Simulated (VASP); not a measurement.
# Rb11Lu4O12 (a cell with a defect) in VASP: a series of runs

The runs below take Rb11Lu4O12 (a cell with a defect) through single point, with PBE.

Program: VASP 6.6.1. These are calculated values, not measurements. Logs are shortened: lines on timing, memory, paths and dates and some standing lists are left out, and cuts for length are marked.

### Step 1. The crystal as given

The cell holds a defect, 27 atoms: a = 7.796 Å, b = 7.317 Å, c = 11.661 Å, α = 90.00°, β = 93.93°, γ = 90.00°.

### Step 2. Single point, PBE

Input file INCAR:

```
PREC = Accurate
ENCUT = 520
EDIFF = 1E-6
ISMEAR = -1
SIGMA = 0.05
LREAL = Auto
LASPH = True
NELM = 60
ALGO = Normal
ISIF = 2
LWAVE = False
LCHARG = True
GGA = PE
LELF = True
LVHAR = True
NELECT = 272.0
NBANDS = 154
```

Input file KPOINTS:

```
Automatic mesh
0
Gamma
  1 1 1
```

Input file POSCAR:

```
Rb11Lu4O12
1.0
    7.7958130000      0.0000000000      0.0000000000
    0.0000000000      7.3172630000      0.0000000000
   -0.7990140000      0.0000000000     11.6331740000
Rb Lu O
11 4 12
Direct
    0.0696972540      0.3512515540      0.5976700770
    0.6097845027      0.5813922501      0.6476306466
    0.1301377624      0.7475882717      0.6892615893
    0.4606417243      0.0793192755      0.8202318645
    0.8556863893      0.9616027195      0.8830522091
    0.1468495852      0.1752704529      0.0879983399
    0.5661410377      0.9180755154      0.1699965977
    0.0840778023      0.6554909944      0.1665237707
    0.8903797984      0.2285964028      0.3170587838
    0.4562103991      0.4365566743      0.3549762086
    0.8707198315      0.7211439578      0.4349973619
    0.6273934716      0.0909629735      0.5579904504
    0.3594567658      0.5607561188      0.9461132448
    0.6735102139      0.4119573125      0.0786715646
    0.3374347095      0.8857273546      0.4217421660
    0.7267696072      0.3260235419      0.4956858721
    0.3504251242      0.0303938781      0.5738932470
    0.7792744366      0.9053111799      0.6566565582
    0.2213136223      0.3740059637      0.8376819602
    0.6243369457      0.5722358210      0.9215283808
    0.2402735847      0.7975659751      0.9678527975
    0.7630486127      0.1418836524      0.0922190281
    0.3992082329      0.4599534006      0.1187122276
    0.7681491056      0.5630383929      0.2153238660
    0.1630298641     -0.0261436551      0.2742759629
    0.5975381203      0.9195924760      0.4037419194
    0.3069496368      0.6279123765      0.5020212025
```

Potentials or basis: VASP PAW PBE potentials, release 64 (Rb_sv, Lu, O).

Command:

```
> cat potpaw_PBE.64/Rb_sv/POTCAR potpaw_PBE.64/Lu/POTCAR potpaw_PBE.64/O/POTCAR > POTCAR
> mpirun -np 1 vasp_gam > vasp.out
```

OUTCAR:

```text
PREC = Accurate
   ENCUT = 520
   EDIFF = 1E-6
   ISMEAR = -1
   LREAL = Auto
   LASPH = True
   NELM = 60
   ISIF = 2
   GGA = PE
   NELECT = 272.0

 ion  position               nearest neighbor table
   1  0.070  0.351  0.598-  16 2.86  19 2.97  27 3.01   3 3.12  17 3.23   9 3.58  11 3.60  12 3.94
                             2 4.04  10 4.32   4 4.35   2 4.54  15 4.56   3 4.56  13 4.76   5 4.77
   2  0.610  0.581  0.648-  18 2.71  16 2.77  27 2.83  20 3.19  11 3.47  10 3.69  12 3.74  26 3.77
                            12 3.88  15 3.95   3 3.99   1 4.04  13 4.11   3 4.23   5 4.27   4 4.36
   3  0.130  0.748  0.689-  27 2.80  18 2.97  17 3.06   1 3.12  19 3.29  21 3.32  11 3.48   5 3.58
                            13 3.65  15 3.75   4 3.78   2 3.99   2 4.23   1 4.56  10 5.31   6 5.60
   4  0.461  0.079  0.820-  19 2.87  17 2.96   5 3.23  21 3.25  12 3.40  18 3.48   3 3.78  22 3.85
                            13 3.92  14 4.13   6 4.16  13 4.16   7 4.27   1 4.35   2 4.36   2 4.38
   5  0.856  0.962  0.883-  18 2.70  22 2.91   4 3.23  21 3.32  20 3.42   6 3.54   3 3.58   7 4.17
                            12 4.18   2 4.27   8 4.28  14 4.30   1 4.77   4 4.90   9 5.41  11 5.52
   6  0.147  0.175  0.088-  25 2.62  23 2.87  22 3.01  21 3.20  19 3.35   9 3.47   5 3.54   8 3.67
                            13 3.72   7 3.84   8 3.95  14 4.07   4 4.16  10 4.26  14 4.46  15 4.59
   7  0.566  0.918  0.170-  22 2.46  26 2.72  24 3.07  21 3.46  25 3.47  15 3.55  23 3.63   9 3.73
                             6 3.84  14 3.88  13 3.96  14 3.96  11 4.03   5 4.17   8 4.22  10 4.25
   8  0.084  0.655  0.167-  24 2.65  25 2.70  21 2.88  23 2.93  13 3.53   6 3.67  11 3.68  14 3.74
                            15 3.85  10 3.86   9 3.93   6 3.95   7 4.22   5 4.28   7 4.47   9 4.83
   9  0.890  0.229  0.317-  16 2.61  22 2.81  24 2.85  25 2.90  26 3.41  14 3.43   6 3.47   1 3.58
                             7 3.73  12 3.73  10 3.76  11 3.86   8 3.93  11 3.97  15 4.40  10 4.66
  10  0.456  0.437  0.355-  27 2.55  16 2.71  23 2.77  24 3.16  15 3.52  12 3.65   2 3.69  26 3.73
                            14 3.75   9 3.76   8 3.86  11 3.90  15 4.22   7 4.25   6 4.26   1 4.32
  11  0.871  0.721  0.435-  26 2.58  24 2.87  18 3.04  16 3.20   2 3.47   3 3.48  27 3.50  25 3.57
                             1 3.60  12 3.65   8 3.68  15 3.85   9 3.86  10 3.90   9 3.97   7 4.03
  12  0.627  0.091  0.558-  16 2.04  18 2.09  26 2.19  17 2.22  15 3.07   4 3.40  10 3.65  11 3.65
                             9 3.73   2 3.74   2 3.88   1 3.94   5 4.18   7 4.69   1 4.80
  13  0.359  0.561  0.946-  21 1.99  20 2.11  19 2.11  23 2.15  14 3.01   8 3.53   3 3.65   6 3.72
                             4 3.92   7 3.96   2 4.11   4 4.16   1 4.76
  14  0.674  0.412  0.079-  24 2.04  22 2.10  20 2.19  23 2.25  13 3.01   9 3.43   8 3.74  10 3.75
                             7 3.88   7 3.96   6 4.07   4 4.13   5 4.30   6 4.46
  15  0.337  0.886  0.422-  17 2.06  26 2.07  27 2.13  25 2.21  12 3.07  10 3.52   7 3.55   3 3.75
                            11 3.85   8 3.85   2 3.95  10 4.22  11 4.32   9 4.40   1 4.56   6 4.59
  16  0.727  0.326  0.496-  12 2.04   9 2.61  10 2.71   2 2.77   1 2.86  11 3.20
  17  0.350  0.030  0.574-  15 2.06  12 2.22   4 2.96   3 3.06   1 3.23
  18  0.779  0.905  0.657-  12 2.09   5 2.70   2 2.71   3 2.97  11 3.04   4 3.48
  19  0.221  0.374  0.838-  13 2.11   4 2.87   1 2.97   3 3.29   6 3.35
  20  0.624  0.572  0.922-  13 2.11  14 2.19   2 3.19   5 3.42
  21  0.240  0.798  0.968-  13 1.99   8 2.88   6 3.20   4 3.25   5 3.32   3 3.32   7 3.46
  22  0.763  0.142  0.092-  14 2.10   7 2.46   9 2.81   5 2.91   6 3.01   4 3.85
  23  0.399  0.460  0.119-  13 2.15  14 2.25  10 2.77   6 2.87   8 2.93   7 3.63
[... 195 lines left out ...]
   LHFCALC =     F    Hartree Fock is set to
   AEXX    =    0.0000 exact exchange contribution
   IVDW    =     0    specifies the selected vdW correction
   LEPSILON=     F    determine dielectric tensor
   LRPA    =     F    only Hartree local field effects (RPA)
 non-spin polarized calculation
  energy-cutoff  :      520.00
  volume of cell :      663.60
 maximum number of plane-waves:      8941
 NGX is ok and might be reduce to    60
   NGX = 29   NGY = 27   NGZ = 43

 number of electron     271.9999987 magnetization

 Free energy of the ion-electron system (eV)
  ---------------------------------------------------
  ext. energy  EPLUGINS =         0.00000000
  ---------------------------------------------------
  free energy    TOTEN  =      -136.21450484 eV

  energy without entropy =     -136.21450409  energy(sigma->0) =     -136.21450447

 E-fermi :   1.0309     XC(G=0):  -8.3375

 val. band max:        0.2631357018   @ k =   0.0000   0.0000   0.0000
 cond. band min:       1.7955923608   @ k =   0.0000   0.0000   0.0000
 fundamental gap:      1.5324566590
 Fermi energy:         1.0309206030

 k-point     1 :       0.0000    0.0000    0.0000
  band No.  band energies     occupation
      1     -53.8322      2.00000
      2     -53.3078      2.00000
      3     -53.0834      2.00000
      4     -52.5094      2.00000
      5     -26.9275      2.00000
      6     -26.8074      2.00000
[... 140 lines left out ...]
    147       4.8859      0.00000
    148       4.9980      0.00000
 [bands above 148 left out]

------------------------ aborting loop because EDIFF is reached ----------------------------------------

  FORCE on cell =-STRESS in cart. coord.  units (eV):
  Direction    XX          YY          ZZ          XY          YZ          ZX
  --------------------------------------------------------------------------------------
  -------------------------------------------------------------------------------------
  Total       10.4808824      9.1280323      7.4697360      0.2869041      3.3449327      1.1159563
  in kB       25.3046379     22.0383688     18.0346422      0.6926901      8.0758764      2.6943219
  external PRESSURE =      21.7925497 kB  Pullay stress =       0.0000000 kB

 VOLUME and BASIS-vectors are now :
 -----------------------------------------------------------------------------
  energy-cutoff  :      520.00
  volume of cell :      663.60
      direct lattice vectors                 reciprocal lattice vectors
     7.795813000  0.000000000  0.000000000     0.128273985  0.000000000  0.008810382
     0.000000000  7.317263000  0.000000000     0.000000000  0.136663121  0.000000000
    -0.799014000  0.000000000 11.633174000     0.000000000  0.000000000  0.085961063

 POSITION                                       TOTAL-FORCE (eV/Angst)
 -----------------------------------------------------------------------------------
      0.06580      2.57020      6.95280         0.687361     -0.899480      0.340484
      4.23630      4.25420      7.53400        -0.465433      0.152907      0.482167
      0.46380      5.47030      8.01830         0.233463      0.584476      0.463731
      2.93570      0.58040      9.54190        -1.003794      0.191066      0.396153
      5.96520      7.03630     10.27270         0.572325     -0.414892      0.598260
      1.07450      1.28250      1.02370         0.077287     -0.324368     -0.368384
[... 19 lines left out ...]
      4.33570      6.72890      4.69680         0.311844      1.013245      0.632803
      1.99180      4.59460      5.84010        -0.975825      0.451632     -0.330412
 -----------------------------------------------------------------------------------
    total drift:                                0.005644     -0.011738     -0.003765

  FREE ENERGIE OF THE ION-ELECTRON SYSTEM (eV)
  ---------------------------------------------------
  free  energy   TOTEN  =      -136.2145048401 eV

  energy  without entropy=     -136.2145040902  energy(sigma->0) =     -136.21450447
```

OSZICAR:

```text
N       E                     dE             d eps       ncg     rms          rms(c)
DAV:   1     0.640374801827E+04    0.64037E+04   -0.10108E+05   548   0.498E+03
DAV:   2     0.192861638735E+04   -0.44751E+04   -0.42566E+04   470   0.153E+03
DAV:   3     0.251445643878E+03   -0.16772E+04   -0.15704E+04   404   0.472E+02
[... 16 lines left out ...]
DAV:  20    -0.136214497364E+03   -0.18137E-04   -0.29365E-04   448   0.997E-02    0.192E-02
DAV:  21    -0.136214503698E+03   -0.63332E-05   -0.94086E-05   400   0.541E-02    0.151E-02
DAV:  22    -0.136214503256E+03    0.44191E-06   -0.24281E-05   376   0.319E-02    0.760E-03
DAV:  23    -0.136214504512E+03   -0.12563E-05   -0.12981E-05   336   0.283E-02    0.481E-03
DAV:  24    -0.136214504840E+03   -0.32808E-06   -0.46903E-06   312   0.195E-02
   1 F= -.13621450E+03 E0= -.13621450E+03  d E =-.749854E-06
```

stdout:

```text
POSCAR found type information on POSCAR RbLuO
 POSCAR found :  3 types and      27 ions
 scaLAPACK will be used
 LDA part: xc-table for (Slater+PW92), standard interpolation
 POSCAR, INCAR and KPOINTS ok, starting setup
 FFT: planning ... GRIDC
 FFT: planning ... GRID_SOFT
 FFT: planning ... GRID
 WAVECAR not read
 entering main loop
 the old and the new charge density differ
 old charge density:   271.00000 new  272.00000
    0.399E+01
```

Wall time 3.8 min (1 thread of Intel Xeon Platinum 8559C (Emerald Rapids), shared host); peak memory 0.58 GiB.

What came out:

* Free energy: -136.2145 eV
* Largest force: 1.969 eV/Å
* Band gap on the k mesh: 1.53 eV, direct

Forces in eV/Å, atoms in the order of the input:
```
Rb   0.687 -0.899  0.340
Rb  -0.465  0.153  0.482
Rb   0.233  0.584  0.464
Rb  -1.004  0.191  0.396
Rb   0.572 -0.415  0.598
Rb   0.077 -0.324 -0.368
Rb  -0.516 -1.009 -0.210
Rb   0.411  0.515 -0.274
Rb   0.307 -0.430 -0.224
Rb   0.208 -0.437 -0.640
Rb   0.122 -0.232 -0.594
Lu  -0.125 -1.869 -0.605
Lu  -0.525 -0.824 -0.249
Lu  -0.731  0.855  0.435
Lu  -1.645 -0.747 -0.451
O    0.392  0.489  0.893
O    0.475  1.244  0.574
O    0.245  0.762 -0.026
O    0.105  0.015 -0.420
O    0.484 -0.236 -0.028
O   -0.679  1.694 -0.619
O    0.386  0.827 -0.849
O    0.548 -0.761 -0.716
O    0.412 -0.253  0.163
O    0.689 -0.357  1.627
O    0.312  1.013  0.633
O   -0.976  0.452 -0.330
```

Caveat: the cell carries a net charge on a neutralising background, which shifts energy and pressure; the cell is charged against a uniform background, so pressure and absolute levels hang on convention; spin-orbit coupling is left out, which moves the levels of the heavy elements.

### Step 3. Single point, PBE

Input file INCAR:

```
SYSTEM = Rb11Lu4O12
PREC     = Accurate       ! precision mode
ENCUT    = 520            ! plane-wave cutoff, eV
EDIFF    = 1E-6           ! SCF threshold, eV
ISMEAR   = -1             ! smearing method
SIGMA    = 0.05           ! smearing width, eV
LREAL    = Auto         
LASPH    = .True.         ! aspherical terms in the spheres
NELM     = 100            ! most SCF steps
ALGO     = Normal         ! electronic algorithm
ISIF     = 2              ! what is computed and relaxed
LWAVE    = .False.        ! write WAVECAR
LCHARG   = .False.        ! write CHGCAR
GGA      = PE             ! functional
NELECT   = 272.0        
NBANDS   = 154            ! bands
```

Input file KPOINTS:

```
Automatic mesh
0
Gamma
  1 1 1
  0 0 0
```

Input file POSCAR:

```
Rb11Lu4O12
1.0
    7.7958130000      0.0000000000      0.0000000000
    0.0000000000      7.3172630000      0.0000000000
   -0.7990140000      0.0000000000     11.6331740000
Rb Lu O
11 4 12
Direct
    0.0923915676      0.2215172531      0.6408741071
    0.6386631798      0.6813066580      0.6839663878
    0.1885190735      0.7576740101      0.6928031851
    0.4338953624      0.1544839922      0.8621464787
    0.9682194835      1.0266270325      0.8364785054
    0.1812794039      0.1574632482      0.1022764724
    0.5563107121      0.8860416798      0.1207666970
    0.1108828258      0.7517291643      0.1639793233
    0.8884532725      0.1723458621      0.3122793487
    0.4481102315      0.3697284080      0.3336406728
    0.8548189047      0.6758947984      0.4113924540
    0.6309552490      0.0819978727      0.5554460030
    0.3065256640      0.5684229199      0.9449355782
    0.6631596772      0.4228766958      0.0642902788
    0.3026851636      0.8712000648      0.4515276742
    0.7360580176      0.3223746365      0.4955741228
    0.3478857299      0.0266903076      0.6013062299
    0.8189396711      0.9411032513      0.6465475372
    0.1703807975      0.3619932754      0.8673901035
    0.5571536371      0.5164909338      0.8910551841
    0.2098064206      0.8457123927      0.9475573906
    0.7551066262      0.1593355330      0.0765569225
    0.4216345695      0.4332767594      0.0996030834
    0.8049036956      0.5901386898      0.1655524107
    0.1741642709      0.0173562164      0.3200846132
    0.5784485834      0.9161895643      0.3935813218
    0.2169418152      0.6225961811      0.4740064921
```

Potentials or basis: VASP PAW PBE potentials, release 64 (Rb_sv, Lu, O).

Command:

```
> cat potpaw_PBE.64/Rb_sv/POTCAR potpaw_PBE.64/Lu/POTCAR potpaw_PBE.64/O/POTCAR > POTCAR
> mpirun -np 1 vasp_gam > vasp.out
```

Wall time 3.6 min (1 thread of Intel Xeon Platinum 8559C (Emerald Rapids), shared host); peak memory 0.58 GiB.

It converged, with:

```
Free energy            : -135.2254 eV
Largest force          : 3.910 eV/Å
Band gap on the k mesh : 1.61 eV, direct
```

Forces in eV/Å, atoms in the order of the input:
```
Rb  -0.395  1.590 -1.126
Rb  -0.580 -1.748  0.303
Rb  -0.685 -1.035  0.354
Rb   0.565 -0.533 -0.216
Rb  -0.987  0.446  2.099
Rb  -0.525  0.549 -0.318
Rb   0.447 -0.204  0.527
Rb  -0.615 -0.743  0.201
Rb  -0.712  0.423 -0.140
Rb  -0.347  0.086  0.440
Rb  -0.039 -0.312 -0.187
Lu  -0.161  0.413 -1.765
Lu   0.840 -0.474  0.425
Lu   2.624 -0.547 -1.985
Lu   1.922  1.908 -2.821
O   -0.471 -0.237  0.704
O    1.715  0.198  0.642
O    0.772  0.408 -0.286
O   -0.586  0.057 -0.490
O   -0.201  0.652 -0.143
O    0.935 -0.502 -0.026
O    0.175 -0.502 -0.258
O   -3.486  0.599  0.738
O    0.599  0.930  1.091
O    0.308 -0.343  0.160
O   -0.729  0.434  1.701
O   -0.384 -1.513  0.378
```

Levels at points of the mesh, in eV from the valence-band top:
| k point | band 133 | band 134 | band 135 | band 136 | band 137 | band 138 | band 139 | band 140 |
| --- | --- | --- | --- | --- | --- | --- | --- | --- |
| (0.00, 0.00, 0.00) | -0.34 | -0.28 | -0.25 | 0.00 | 1.61 | 3.17 | 3.34 | 3.65 |

Caveat: the cell carries a net charge on a neutralising background, which shifts energy and pressure; the cell is charged against a uniform background, so pressure and absolute levels hang on convention; spin-orbit coupling is left out, which moves the levels of the heavy elements. Expect the measured gap to be larger: semilocal functionals such as PBE lack the derivative discontinuity.
